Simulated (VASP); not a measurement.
# MgAu (Pm-3m) in VASP: further runs

Runs on MgAu. Level: r2SCAN. Tasks: relaxation of the atoms.

Program: VASP 6.6.1. These are calculated values, not measurements. Logs are shortened: lines on timing, memory, paths and dates and some standing lists are left out, and cuts for length are marked.

### 1 The cell of the first run

The structure is cubic, space group Pm-3m (No. 221). Conventional cell: a = 3.315 Å, b = 3.315 Å, c = 3.315 Å, α = 90.00°, β = 90.00°, γ = 90.00°. Within 3.8 Å of Mg (site symmetry m-3m) lie 8 Au at 2.87 Å and 6 Mg at 3.31 Å. Within 3.8 Å of Au (site symmetry m-3m) lie 8 Mg at 2.87 Å and 6 Au at 3.31 Å.

### 2 Relaxation of the atoms, r2SCAN

POSCAR reads:

```
MgAu
1.0
    3.3146689100      0.0000000000      0.0000000000
    0.0000000000      3.3146689100      0.0000000000
    0.0000000000      0.0000000000      3.3146689100
Mg Au
1 1
Direct
    0.5000000000      0.5000000000      0.5000000000
    0.0000000000      0.0000000000      0.0000000000
```

INCAR.step1 reads:

```
SYSTEM = MgAu
PREC = Accurate ; ENCUT = 580
ISMEAR = -1 ; SIGMA = 0.1
LREAL = .FALSE. ; LASPH = .TRUE.
NELM = 120 ; GGA = PE
ALGO = Normal ; EDIFF = 1E-5
LWAVE = .TRUE. ; LCHARG = .FALSE.
GGA_COMPAT = .FALSE. ; IBRION = 2
EDIFFG = -0.01 ; NELMIN = 4
NSW = 100
```

INCAR.step2 reads:

```
SYSTEM = MgAu
PREC = Accurate ; ENCUT = 580
EDIFF = 1E-7 ; ISMEAR = -1
SIGMA = 0.1 ; LREAL = .FALSE.
LASPH = .TRUE. ; NELM = 120
ALGO = Normal ; ISIF = 2
LWAVE = .FALSE. ; LCHARG = .FALSE.
METAGGA = R2SCAN ; LMIXTAU = .TRUE.
IBRION = 2 ; NSW = 50
EDIFFG = -0.01 ; ISTART = 1
GGA_COMPAT = .FALSE. ; NELMIN = 4
```

KPOINTS reads:

```
regular mesh
0
G
  10 10 10
  0 0 0
```

Potentials or basis: VASP PAW PBE potentials, release 64 (Mg, Au).

Run with:

```console
$ cat potpaw_PBE.64/Mg/POTCAR potpaw_PBE.64/Au/POTCAR > POTCAR
$ cp INCAR.step1 INCAR
$ mpirun -np 1 vasp_std > vasp.out
$ cp INCAR.step2 INCAR
$ mpirun -np 1 vasp_std > vasp.out
```

OUTCAR:

```text
SYSTEM = MgAu
   PREC = Accurate
   ENCUT = 580
   EDIFF = 1E-7
   ISMEAR = -1
   LREAL = .FALSE.
   LASPH = .TRUE.
   NELM = 120
   ISIF = 2
   METAGGA = R2SCAN
   IBRION = 2
   NSW = 50
   EDIFFG = -0.01
   ISTART = 1
   NELMIN = 4

 ion  position               nearest neighbor table
   1  0.500  0.500  0.500-   2 2.87   2 2.87   2 2.87   2 2.87   2 2.87   2 2.87   2 2.87   2 2.87

   2  0.000  0.000  0.000-   1 2.87   1 2.87   1 2.87   1 2.87   1 2.87   1 2.87   1 2.87   1 2.87

  LATTYP: Found a simple cubic cell.
 ALAT       =     3.3146689100

  Lattice vectors:

 A1 = (   3.3146689100,   0.0000000000,   0.0000000000)
 A2 = (   0.0000000000,   3.3146689100,   0.0000000000)
 A3 = (   0.0000000000,   0.0000000000,   3.3146689100)

Analysis of symmetry for initial positions (statically):
=====================================================================
 Subroutine PRICEL returns:
 Original cell was already a primitive cell.

 Routine SETGRP: Setting up the symmetry group for a
 simple cubic supercell.

 Subroutine GETGRP returns: Found 48 space group operations
 (whereof 48 operations were pure point group operations)
 out of a pool of 48 trial point group operations.

The static configuration has the point symmetry O_h .

Analysis of symmetry for dynamics (positions and initial velocities):
=====================================================================
 Subroutine PRICEL returns:
 Original cell was already a primitive cell.

 Routine SETGRP: Setting up the symmetry group for a
 simple cubic supercell.

 Subroutine GETGRP returns: Found 48 space group operations
 (whereof 48 operations were pure point group operations)
 out of a pool of 48 trial point group operations.

The dynamic configuration has the point symmetry O_h .

 Subroutine INISYM returns: Found 48 space group operations
 (whereof 48 operations are pure point group operations),
 and found     1 'primitive' translations

----------------------------------------------------------------------------------------

                                     Primitive cell

  volume of cell :      36.4184

  direct lattice vectors                    reciprocal lattice vectors
     3.314668910  0.000000000  0.000000000     0.301689257  0.000000000  0.000000000
     0.000000000  3.314668910  0.000000000     0.000000000  0.301689257  0.000000000
     0.000000000  0.000000000  3.314668910     0.000000000  0.000000000  0.301689257

  length of vectors
     3.314668910  3.314668910  3.314668910     0.301689257  0.301689257  0.301689257

  position of ions in fractional coordinates (direct lattice)
     0.500000000  0.500000000  0.500000000
     0.000000000  0.000000000  0.000000000

  ion indices of the primitive-cell ions
   primitive index   ion index
                 1           1
                 2           2

----------------------------------------------------------------------------------------

 KPOINTS: regular mesh

Automatic generation of k-mesh.
 Grid dimensions read from file:
 generate k-points for:   10   10   10

 Generating k-lattice:

  Cartesian coordinates                     Fractional coordinates (reciprocal lattice)
     0.030168926  0.000000000  0.000000000     0.100000000  0.000000000  0.000000000
     0.000000000  0.030168926  0.000000000     0.000000000  0.100000000  0.000000000
     0.000000000  0.000000000  0.030168926     0.000000000  0.000000000  0.100000000

  Length of vectors
     0.030168926  0.030168926  0.030168926

  Shift w.r.t. Gamma in fractional coordinates (k-lattice)
     0.000000000  0.000000000  0.000000000

 Subroutine IBZKPT returns following result:
 ===========================================

 Found     56 irreducible k-points:

 Following reciprocal coordinates:
            Coordinates               Weight
  0.000000  0.000000  0.000000      1.000000
  0.100000  0.000000  0.000000      6.000000
  0.200000  0.000000  0.000000      6.000000
  0.300000  0.000000  0.000000      6.000000
  0.400000  0.000000  0.000000      6.000000
  0.500000  0.000000  0.000000      3.000000
[... 16 lines left out ...]
  0.200000  0.100000  0.100000     24.000000
  0.300000  0.100000  0.100000     24.000000
 [... further k-points ...]
   k-points           NKPTS =     56   k-points in BZ     NKDIM =     56   number of bands    NBANDS=     10
   number of dos      NEDOS =    301   number of ions     NIONS =      2
   total plane-waves  NPLWV =  21952
   dimension x,y,z NGX =    28 NGY =   28 NGZ =   28
   dimension x,y,z NGXF=    56 NGYF=   56 NGZF=   56
   ions per type =               1   1
   NGX,Y,Z   is equivalent  to a cutoff of  14.04, 14.04, 14.04 a.u.
   NGXF,Y,Z  is equivalent  to a cutoff of  28.09, 28.09, 28.09 a.u.
 SYSTEM =  MgAu
   PREC   = accura    normal or accurate (medium, high low for compatibility)
   ISTART =      1    job   : 0-new  1-cont  2-samecut
   ICHARG =      0    charge: 1-file 2-atom 10-const
   ISPIN  =      1    spin polarized calculation?
   LNONCOLLINEAR =      F non collinear calculations
   LSORBIT =      F    spin-orbit coupling
   LASPH  =      T    aspherical Exc in radial PAW
   ENCUT  =  580.0 eV  42.63 Ry    6.53 a.u.   6.51  6.51  6.51*2*pi/ulx,y,z
   NELM   =    120;   NELMIN=  4; NELMDL=  0     # of ELM steps
   EDIFF  = 0.1E-06   stopping-criterion for ELM
   LREAL  =      F    real-space projection
   EDIFFG = -.1E-01   stopping-criterion for IOM
   NSW    =     50    number of steps for IOM
   IBRION =      2    ionic relax: 0-MD 1-quasi-New 2-CG
   NFREE  =      1    steps in history (QN), initial steepest desc. (CG)
   ISIF   =      2    stress and relaxation
   ISYM   =      2    0-nonsym 1-usesym 2-fastsym
   POTIM  = 0.5000    time-step for ionic-motion
   TEBEG  =    0.0;   TEEND  =   0.0 temperature during run
   PSTRESS=    0.0 pullay stress
   NELECT =      13.0000    total number of electrons
   NUPDOWN=      -1.0000    fix difference up-down
   EMIN   =  10.00;   EMAX   =-10.00  energy-range for DOS
   EFERMI =   0.00;   METHOD = LEGACY
   ISMEAR =    -1;   SIGMA  =   0.10  broadening in eV -4-tet -1-fermi 0-gaus
   EFERMI_NEDOS =   21; number of points for ismear=-14 and -15
   IALGO  =     38    algorithm
   IMIX   =      4    mixing-type and parameters
     AMIX     =   0.40;   BMIX     =  1.00
     AMIX_MAG =   1.60;   BMIX_MAG =  1.00
  volume/ion in A,a.u.               =      18.21       122.88
  Fermi-wavevector in a.u.,A,eV,Ry     =   1.161313  2.194563 18.349455  1.348647
  Thomas-Fermi vector in A             =   2.297886
   LORBIT       =      0    0 simple, 1 ext, 2 COOP (PROOUT), +10 PAW based schemes
   METAGGA = R2SCAN    functional components
   LHFCALC =     F    Hartree Fock is set to
   AEXX    =    0.0000 exact exchange contribution
   IVDW    =     0    specifies the selected vdW correction
   LEPSILON=     F    determine dielectric tensor
   LRPA    =     F    only Hartree local field effects (RPA)
 conjugate gradient relaxation of ions
 non-spin polarized calculation
  energy-cutoff  :      580.00
  volume of cell :       36.42
 maximum number of plane-waves:      1189
 NGX is ok and might be reduce to    28
   NGX = 13   NGY = 13   NGZ = 13

 number of electron      13.0000001 magnetization

 Free energy of the ion-electron system (eV)
  ---------------------------------------------------
  ext. energy  EPLUGINS =         0.00000000
  ---------------------------------------------------
  free energy    TOTEN  =       -55.99128105 eV

  energy without entropy =      -55.97778631  energy(sigma->0) =      -55.98453368

 E-fermi :   6.2397     XC(G=0): -11.5704

 val. band max:        6.1947698323   @ k =   0.5000   0.5000   0.3000
 cond. band min:       6.3143851207   @ k =   0.3000   0.0000   0.0000
 fundamental gap:      0.1196152885
 Fermi energy:         6.2397098625

 k-point     1 :       0.0000    0.0000    0.0000
  band No.  band energies     occupation
      1      -2.9660      2.00000
      2       0.4111      2.00000
      3       0.4111      2.00000
      4       2.0898      2.00000
      5       2.0898      2.00000
      6       2.0898      2.00000
      7      11.8727      0.00000
      8      11.8727      0.00000
      9      11.8727      0.00000
     10      15.4226      0.00000

 k-point     2 :       0.1000    0.0000    0.0000
  band No.  band energies     occupation
      1      -2.8044      2.00000
      2       0.4364      2.00000
      3       0.4840      2.00000
      4       2.0183      2.00000
      5       2.0183      2.00000
      6       2.0976      2.00000
      7      10.5539      0.00000
      8      12.0911      0.00000
      9      12.0911      0.00000
     10      15.3039      0.00000

 k-point     3 :       0.2000    0.0000    0.0000
  band No.  band energies     occupation
      1      -2.3420      2.00000
      2       0.5036      2.00000
      3       0.6955      2.00000
      4       1.8396      2.00000
      5       1.8396      2.00000
      6       2.1183      2.00000
      7       8.3982      0.00000
      8      12.7006      0.00000
      9      12.7006      0.00000
     10      14.9921      0.00000

 k-point     4 :       0.3000    0.0000    0.0000
  band No.  band energies     occupation
      1      -1.6639      2.00000
      2       0.5890      2.00000
      3       1.0390      2.00000
      4       1.6330      2.00000
      5       1.6330      2.00000
      6       2.1440      2.00000
      7       6.3144      0.64306
      8      13.5817      0.00000
      9      13.5817      0.00000
     10      14.6067      0.00000
[... 222 lines left out ...]
 k-point    22 :       0.1000    0.1000    0.1000
  band No.  band energies     occupation
      1      -2.4819      2.00000
      2       0.5590      2.00000
      3       0.5590      2.00000
      4       1.9374      2.00000
      5       1.9574      2.00000
      6       1.9574      2.00000
      7      10.9211      0.00000
      8      10.9211      0.00000
      9      10.9658      0.00000
     10      16.7074      0.00000

 k-point    23 :       0.2000    0.1000    0.1000
  band No.  band energies     occupation
      1      -2.0220      2.00000
      2       0.6244      2.00000
      3       0.7696      2.00000
      4       1.7653      2.00000
      5       1.7654      2.00000
      6       1.9744      2.00000
      7       8.7637      0.00000
      8      11.4602      0.00000
      9      11.4746      0.00000
     10      16.3136      0.00000

 k-point    24 :       0.3000    0.1000    0.1000
  band No.  band energies     occupation
      1      -1.3507      2.00000
      2       0.7102      2.00000
      3       1.0215      2.00000
      4       1.5413      2.00000
      5       1.6670      2.00000
      6       2.0021      2.00000
      7       6.6641      0.02830
      8      12.2285      0.00000
      9      12.2435      0.00000
     10      15.6869      0.00000

 [... further k-points ...]

------------------------ aborting loop because EDIFF is reached ----------------------------------------

  FORCE on cell =-STRESS in cart. coord.  units (eV):
  Direction    XX          YY          ZZ          XY          YZ          ZX
  --------------------------------------------------------------------------------------
  -------------------------------------------------------------------------------------
  Total       -0.8613890     -0.8613890     -0.8613890     -0.0000000     -0.0000000     -0.0000000
  in kB      -37.8956560    -37.8956560    -37.8956560     -0.0000000     -0.0000000     -0.0000000
  external PRESSURE =     -37.8956560 kB  Pullay stress =       0.0000000 kB

 VOLUME and BASIS-vectors are now :
 -----------------------------------------------------------------------------
  energy-cutoff  :      580.00
  volume of cell :       36.42
      direct lattice vectors                 reciprocal lattice vectors
     3.314668910  0.000000000  0.000000000     0.301689257  0.000000000  0.000000000
     0.000000000  3.314668910  0.000000000     0.000000000  0.301689257  0.000000000
     0.000000000  0.000000000  3.314668910     0.000000000  0.000000000  0.301689257

 POSITION                                       TOTAL-FORCE (eV/Angst)
 -----------------------------------------------------------------------------------
      1.65733      1.65733      1.65733         0.000000      0.000000      0.000000
      0.00000      0.00000      0.00000         0.000000      0.000000      0.000000
 -----------------------------------------------------------------------------------
    total drift:                               -0.000000     -0.000000     -0.000000

  FREE ENERGIE OF THE ION-ELECTRON SYSTEM (eV)
  ---------------------------------------------------
  free  energy   TOTEN  =       -55.9912810533 eV

  energy  without entropy=      -55.9777863053  energy(sigma->0) =      -55.98453368

 reached required accuracy - stopping structural energy minimisation
```

Wall time 96 s (1 thread of Oxide Virtual Turin-like, shared host); peak memory 0.15 GiB.

Results:

| Item | Value |
| --- | --- |
| Free energy | -55.9913 eV |
| Pressure after relaxing | -3.8 GPa |
| Band gap on the k mesh | zero (an odd number of electrons rules out a gap without spin polarisation) |

Final structure:
```
CELL_PARAMETERS angstrom
3.31467 0.00000 0.00000
0.00000 3.31467 0.00000
0.00000 0.00000 3.31467
ATOMIC_POSITIONS crystal
Mg 0.50000 0.50000 0.50000
Au 0.00000 0.00000 0.00000
```

Caveat: the relaxation stopped at its first step, so nothing moved; the PAW data sets were made with another functional, which shifts forces and pressure a little; spin-orbit coupling is left out, which moves the levels of the heavy elements.

(Part 1 of 2 ends here.)

The gap in the log of VASP goes by the Fermi energy; the results here count the filled bands.